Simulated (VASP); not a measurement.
# RhN2 in VASP: a series of runs, part 2 of 3

VASP 6.6.1.

### 4 Single point, PBEsol

Input file INCAR:

```
SYSTEM = RhN2
ALGO     = Normal         ! electronic algorithm
EDIFF    = 1E-6           ! SCF threshold, eV
ENCUT    = 520            ! plane-wave cutoff, eV
GGA      = PS             ! functional
ISIF     = 2              ! what is computed and relaxed
ISMEAR   = -1             ! smearing method
LASPH    = .TRUE.         ! aspherical terms in the spheres
LCHARG   = .FALSE.        ! write CHGCAR
LREAL    = .FALSE.        ! projectors in reciprocal space
LWAVE    = .FALSE.        ! write WAVECAR
NBANDS   = 34             ! bands
NELM     = 100            ! most SCF steps
PREC     = Accurate       ! precision mode
SIGMA    = 0.1            ! smearing width, eV
```

Input file KPOINTS:

```
k-points
0
G
  6 5 8
  0 0 0
```

Input file POSCAR:

```
RhN2
1.0
    4.0875420000      0.0000000000      0.0000000000
    0.0000000000      4.9176890000      0.0000000000
    0.0000000000      0.0000000000      2.8345250000
Rh N
2 4
Direct
    0.5000000000      0.5000000000      0.5000000000
    0.0000000000      0.0000000000      0.0000000000
    0.3785140000      0.9149360000      0.5000000000
    0.6214860000      0.0850640000      0.4823603602
    0.1214860000      0.4149360000      0.0000000000
    0.8785140000      0.5850640000      0.0000000000
```

Potentials or basis: VASP PAW PBE potentials, release 64 (Rh_pv, N).

On the command line:

```console
$ cat potpaw_PBE.64/Rh_pv/POTCAR potpaw_PBE.64/N/POTCAR > POTCAR
$ mpirun -np 1 vasp_std > vasp.out
```

OUTCAR:

```text
SYSTEM = RhN2
   EDIFF = 1E-6
   ENCUT = 520
   GGA = PS
   ISIF = 2
   ISMEAR = -1
   LASPH = .TRUE.
   LREAL = .FALSE.
   NELM = 100
   PREC = Accurate

 ion  position               nearest neighbor table
   1  0.500  0.500  0.500-   3 2.10   4 2.10   5 2.14   6 2.14   5 2.14   6 2.14
   2  0.000  0.000  0.000-   5 2.10   6 2.10   4 2.11   3 2.14   3 2.14   4 2.17
   3  0.379  0.915  0.500-   4 1.30   1 2.10   2 2.14   2 2.14
   4  0.621  0.085  0.482-   3 1.30   1 2.10   2 2.11   2 2.17
   5  0.121  0.415  0.000-   6 1.30   2 2.10   1 2.14   1 2.14
   6  0.879  0.585  0.000-   5 1.30   2 2.10   1 2.14   1 2.14

  LATTYP: Found a simple orthorhombic cell.
 ALAT       =     2.8345250000
 B/A-ratio  =     1.4420553708
 C/A-ratio  =     1.7349252520

  Lattice vectors:

 A1 = (   0.0000000000,   0.0000000000,   2.8345250000)
 A2 = (   4.0875420000,   0.0000000000,   0.0000000000)
 A3 = (   0.0000000000,   4.9176890000,   0.0000000000)

Analysis of symmetry for initial positions (statically):
=====================================================================
 Subroutine PRICEL returns:
 Original cell was already a primitive cell.

 Routine SETGRP: Setting up the symmetry group for a
 simple orthorhombic supercell.

 Subroutine GETGRP returns: Found  1 space group operations
 (whereof  1 operations were pure point group operations)
 out of a pool of  8 trial point group operations.

The static configuration has the point symmetry C_1 .

Analysis of symmetry for dynamics (positions and initial velocities):
=====================================================================
 Subroutine PRICEL returns:
 Original cell was already a primitive cell.

 Routine SETGRP: Setting up the symmetry group for a
 simple orthorhombic supercell.

 Subroutine GETGRP returns: Found  1 space group operations
 (whereof  1 operations were pure point group operations)
 out of a pool of  8 trial point group operations.

The dynamic configuration has the point symmetry C_1 .

 Subroutine INISYM returns: Found  1 space group operations
 (whereof  1 operations are pure point group operations),
 and found     1 'primitive' translations

----------------------------------------------------------------------------------------

                                     Primitive cell

  volume of cell :      56.9775

  direct lattice vectors                    reciprocal lattice vectors
     4.087542000  0.000000000  0.000000000     0.244645804  0.000000000  0.000000000
     0.000000000  4.917689000  0.000000000     0.000000000  0.203347548  0.000000000
     0.000000000  0.000000000  2.834525000     0.000000000  0.000000000  0.352792796

  length of vectors
     4.087542000  4.917689000  2.834525000     0.244645804  0.203347548  0.352792796

  position of ions in fractional coordinates (direct lattice)
     0.500000000  0.500000000  0.500000000
     0.000000000  0.000000000  0.000000000
     0.378514000  0.914936000  0.500000000
     0.621486000  0.085064000  0.482360360
     0.121486000  0.414936000  0.000000000
     0.878514000  0.585064000  0.000000000

  ion indices of the primitive-cell ions
   primitive index   ion index
                 1           1
                 2           2
[... 30 lines left out ...]

 Following reciprocal coordinates:
            Coordinates               Weight
  0.000000  0.000000  0.000000      1.000000
  0.166667  0.000000  0.000000      2.000000
  0.333333  0.000000  0.000000      2.000000
  0.500000  0.000000  0.000000      1.000000
  0.000000  0.200000  0.000000      2.000000
  0.166667  0.200000  0.000000      2.000000
[... 16 lines left out ...]
  0.000000  0.200000  0.125000      2.000000
  0.000000 -0.200000  0.125000      2.000000
 [... further k-points ...]
   k-points           NKPTS =    122   k-points in BZ     NKDIM =    122   number of bands    NBANDS=     34
   number of dos      NEDOS =    301   number of ions     NIONS =      6
   total plane-waves  NPLWV =  28800
   dimension x,y,z NGX =    30 NGY =   40 NGZ =   24
   dimension x,y,z NGXF=    60 NGYF=   80 NGZF=   48
   ions per type =               2   4
   NGX,Y,Z   is equivalent  to a cutoff of  12.20, 13.52, 14.08 a.u.
   NGXF,Y,Z  is equivalent  to a cutoff of  24.40, 27.04, 28.15 a.u.
 SYSTEM =  RhN2
   PREC   = accura    normal or accurate (medium, high low for compatibility)
   ISTART =      0    job   : 0-new  1-cont  2-samecut
   ICHARG =      2    charge: 1-file 2-atom 10-const
   ISPIN  =      1    spin polarized calculation?
   LNONCOLLINEAR =      F non collinear calculations
   LSORBIT =      F    spin-orbit coupling
   LASPH  =      T    aspherical Exc in radial PAW
   ENCUT  =  520.0 eV  38.22 Ry    6.18 a.u.   7.60  9.14  5.27*2*pi/ulx,y,z
   NELM   =    100;   NELMIN=  2; NELMDL= -5     # of ELM steps
   EDIFF  = 0.1E-05   stopping-criterion for ELM
   LREAL  =      F    real-space projection
   EDIFFG = 0.1E-04   stopping-criterion for IOM
   NSW    =      0    number of steps for IOM
   IBRION =     -1    ionic relax: 0-MD 1-quasi-New 2-CG
   NFREE  =      0    steps in history (QN), initial steepest desc. (CG)
   ISIF   =      2    stress and relaxation
   ISYM   =      2    0-nonsym 1-usesym 2-fastsym
   POTIM  = 0.5000    time-step for ionic-motion
   TEBEG  =    0.0;   TEEND  =   0.0 temperature during run
   PSTRESS=    0.0 pullay stress
   NELECT =      50.0000    total number of electrons
   NUPDOWN=      -1.0000    fix difference up-down
   EMIN   =  10.00;   EMAX   =-10.00  energy-range for DOS
   EFERMI =   0.00;   METHOD = LEGACY
   ISMEAR =    -1;   SIGMA  =   0.10  broadening in eV -4-tet -1-fermi 0-gaus
   EFERMI_NEDOS =   21; number of points for ismear=-14 and -15
   IALGO  =     38    algorithm
   IMIX   =      4    mixing-type and parameters
     AMIX     =   0.40;   BMIX     =  1.00
     AMIX_MAG =   1.60;   BMIX_MAG =  1.00
  volume/ion in A,a.u.               =       9.50        64.08
  Fermi-wavevector in a.u.,A,eV,Ry     =   1.567342  2.961846 33.423520  2.456559
  Thomas-Fermi vector in A             =   2.669536
   LORBIT       =      0    0 simple, 1 ext, 2 COOP (PROOUT), +10 PAW based schemes
   GGA     = PS    functional components
   LHFCALC =     F    Hartree Fock is set to
   AEXX    =    0.0000 exact exchange contribution
   IVDW    =     0    specifies the selected vdW correction
   LEPSILON=     F    determine dielectric tensor
   LRPA    =     F    only Hartree local field effects (RPA)
 non-spin polarized calculation
  energy-cutoff  :      520.00
  volume of cell :       56.98
 maximum number of plane-waves:      1554
   NGX = 15   NGY = 19   NGZ = 11

 number of electron      50.0000005 magnetization

 Free energy of the ion-electron system (eV)
  ---------------------------------------------------
  ext. energy  EPLUGINS =         0.00000000
  ---------------------------------------------------
  free energy    TOTEN  =       -49.56537458 eV

  energy without entropy =      -49.46517550  energy(sigma->0) =      -49.51527504

 E-fermi :   8.8416     XC(G=0): -13.1399

 val. band max:        8.8415575525   @ k =   0.3333   0.0000   0.1250
 cond. band min:       8.8485270612   @ k =   0.5000   0.2000   0.2500
 fundamental gap:      0.0069695087
 Fermi energy:         8.8415760315

 k-point     1 :       0.0000    0.0000    0.0000
  band No.  band energies     occupation
      1     -38.1012      2.00000
      2     -38.0898      2.00000
      3     -38.0211      2.00000
      4     -38.0117      2.00000
      5     -37.9073      2.00000
      6     -37.8822      2.00000
[... 877 lines left out ...]
     33      18.3335      0.00000
     34      20.2722      0.00000

 [... further k-points ...]

------------------------ aborting loop because EDIFF is reached ----------------------------------------

  FORCE on cell =-STRESS in cart. coord.  units (eV):
  Direction    XX          YY          ZZ          XY          YZ          ZX
  --------------------------------------------------------------------------------------
  -------------------------------------------------------------------------------------
  Total       -4.9462407     -4.7887813     -4.0635424     -0.0262463      0.0974058      0.1234863
  in kB     -139.0856252   -134.6579518   -114.2646252     -0.7380315      2.7389999      3.4723692
  external PRESSURE =    -129.3360674 kB  Pullay stress =       0.0000000 kB

 VOLUME and BASIS-vectors are now :
 -----------------------------------------------------------------------------
  energy-cutoff  :      520.00
  volume of cell :       56.98
      direct lattice vectors                 reciprocal lattice vectors
     4.087542000  0.000000000  0.000000000     0.244645804  0.000000000  0.000000000
     0.000000000  4.917689000  0.000000000     0.000000000  0.203347548  0.000000000
     0.000000000  0.000000000  2.834525000     0.000000000  0.000000000  0.352792796

 POSITION                                       TOTAL-FORCE (eV/Angst)
 -----------------------------------------------------------------------------------
      2.04377      2.45884      1.41726         0.002687      0.001232     -0.144677
      0.00000      0.00000      0.00000         0.013244     -0.001958     -0.168729
      1.54719      4.49937      1.41726        -0.195815     -0.124911     -0.064789
      2.54035      0.41832      1.36726         0.181278      0.123693      0.387021
      0.49658      2.04053      0.00000         0.232167     -0.131910     -0.000148
      3.59096      2.87716      0.00000        -0.233561      0.133853     -0.008678
 -----------------------------------------------------------------------------------
    total drift:                               -0.000009      0.000003     -0.000032

  FREE ENERGIE OF THE ION-ELECTRON SYSTEM (eV)
  ---------------------------------------------------
  free  energy   TOTEN  =       -49.5653745782 eV

  energy  without entropy=      -49.4651754976  energy(sigma->0) =      -49.51527504
```

It took 5.4 min on 1 thread of Intel Xeon 8259CL, shared host; peak memory 0.31 GiB.

Results:

```
Free energy            : -49.5654 eV
Pressure               : -12.9 GPa
Largest force          : 0.445 eV/Å
Band gap on the k mesh : zero (bands 25 and 26 overlap by 2.06 eV)
```

Forces in eV/Å, atoms in the order of the input:
```
Rh   0.003  0.001 -0.145
Rh   0.013 -0.002 -0.169
N   -0.196 -0.125 -0.065
N    0.181  0.124  0.387
N    0.232 -0.132  0.000
N   -0.234  0.134 -0.009
```

Stress tensor (GPa, compression positive):
```
-13.91  -0.07   0.35
 -0.07 -13.47   0.27
  0.35   0.27 -11.43
```

Caveat: the cell stands under tension; the PAW data sets were made with another functional, which shifts forces and pressure a little.

### 5 Single point, PBEsol

Input file INCAR:

```
SYSTEM = RhN2
ALGO = Normal ; EDIFF = 1E-6
ENCUT = 520 ; GGA = PS
ISIF = 2 ; ISMEAR = -1
LASPH = .TRUE. ; LCHARG = .FALSE.
LREAL = .FALSE. ; LWAVE = .FALSE.
NBANDS = 34 ; NELM = 100
PREC = Accurate ; SIGMA = 0.1
```

KPOINTS is that of step 4.

POSCAR: that of step 4 with these lines changed.

```diff
@@ -11,3 +11,3 @@
     0.3785140000      0.9149360000      0.5000000000
-    0.6214860000      0.0850640000      0.4823603602
+    0.6214860000      0.0850640000      0.4911801801
     0.1214860000      0.4149360000      0.0000000000
```

On the command line:

```console
$ cat potpaw_PBE.64/Rh_pv/POTCAR potpaw_PBE.64/N/POTCAR > POTCAR
$ mpirun -np 1 vasp_std > vasp.out
```

Run time: 4.9 min. Hardware: 1 thread of Intel Xeon 8259CL, shared host; peak memory 0.31 GiB.

It converged, with:

```yaml
Free_energy: -49.5726 eV
Pressure: -12.9 GPa
Largest_force: 0.320 eV/Å
Band_gap_on_the_k_mesh: zero (bands 25 and 26 overlap by 2.07 eV)
```

Forces in eV/Å, atoms in the order of the input:
```
Rh   0.001  0.000 -0.072
Rh   0.003  0.000 -0.084
N   -0.223 -0.131 -0.032
N    0.219  0.131  0.193
N    0.232 -0.132  0.000
N   -0.232  0.133 -0.004
```

Stress tensor (GPa, compression positive):
```
-13.89  -0.02   0.17
 -0.02 -13.42   0.14
  0.17   0.14 -11.49
```

Levels at points of the mesh, in eV from the Fermi level:
```
           k point  band 21  band 22  band 23  band 24  band 25  band 26  band 27  band 28  band 29  band 30
(0.00, 0.00, 0.00)    -2.88    -2.50    -1.86    -1.72    -1.44    -1.21     2.51     4.50     4.52     5.56
(0.50, 0.00, 0.00)    -1.84    -1.83    -1.47    -1.46     0.48     0.48     1.97     1.98     3.22     3.23
(0.00, 0.00, 0.50)    -1.95    -1.94    -0.10    -0.10     0.20     0.21     1.54     1.54     2.91     2.95
(0.50, 0.00, 0.50)    -2.72    -2.69    -1.66    -1.66     0.55     0.57     2.89     2.90     5.33     5.40
```

Caveat: the cell stands under tension; the PAW data sets were made with another functional, which shifts forces and pressure a little.

(Continued in part 3 of 3.)
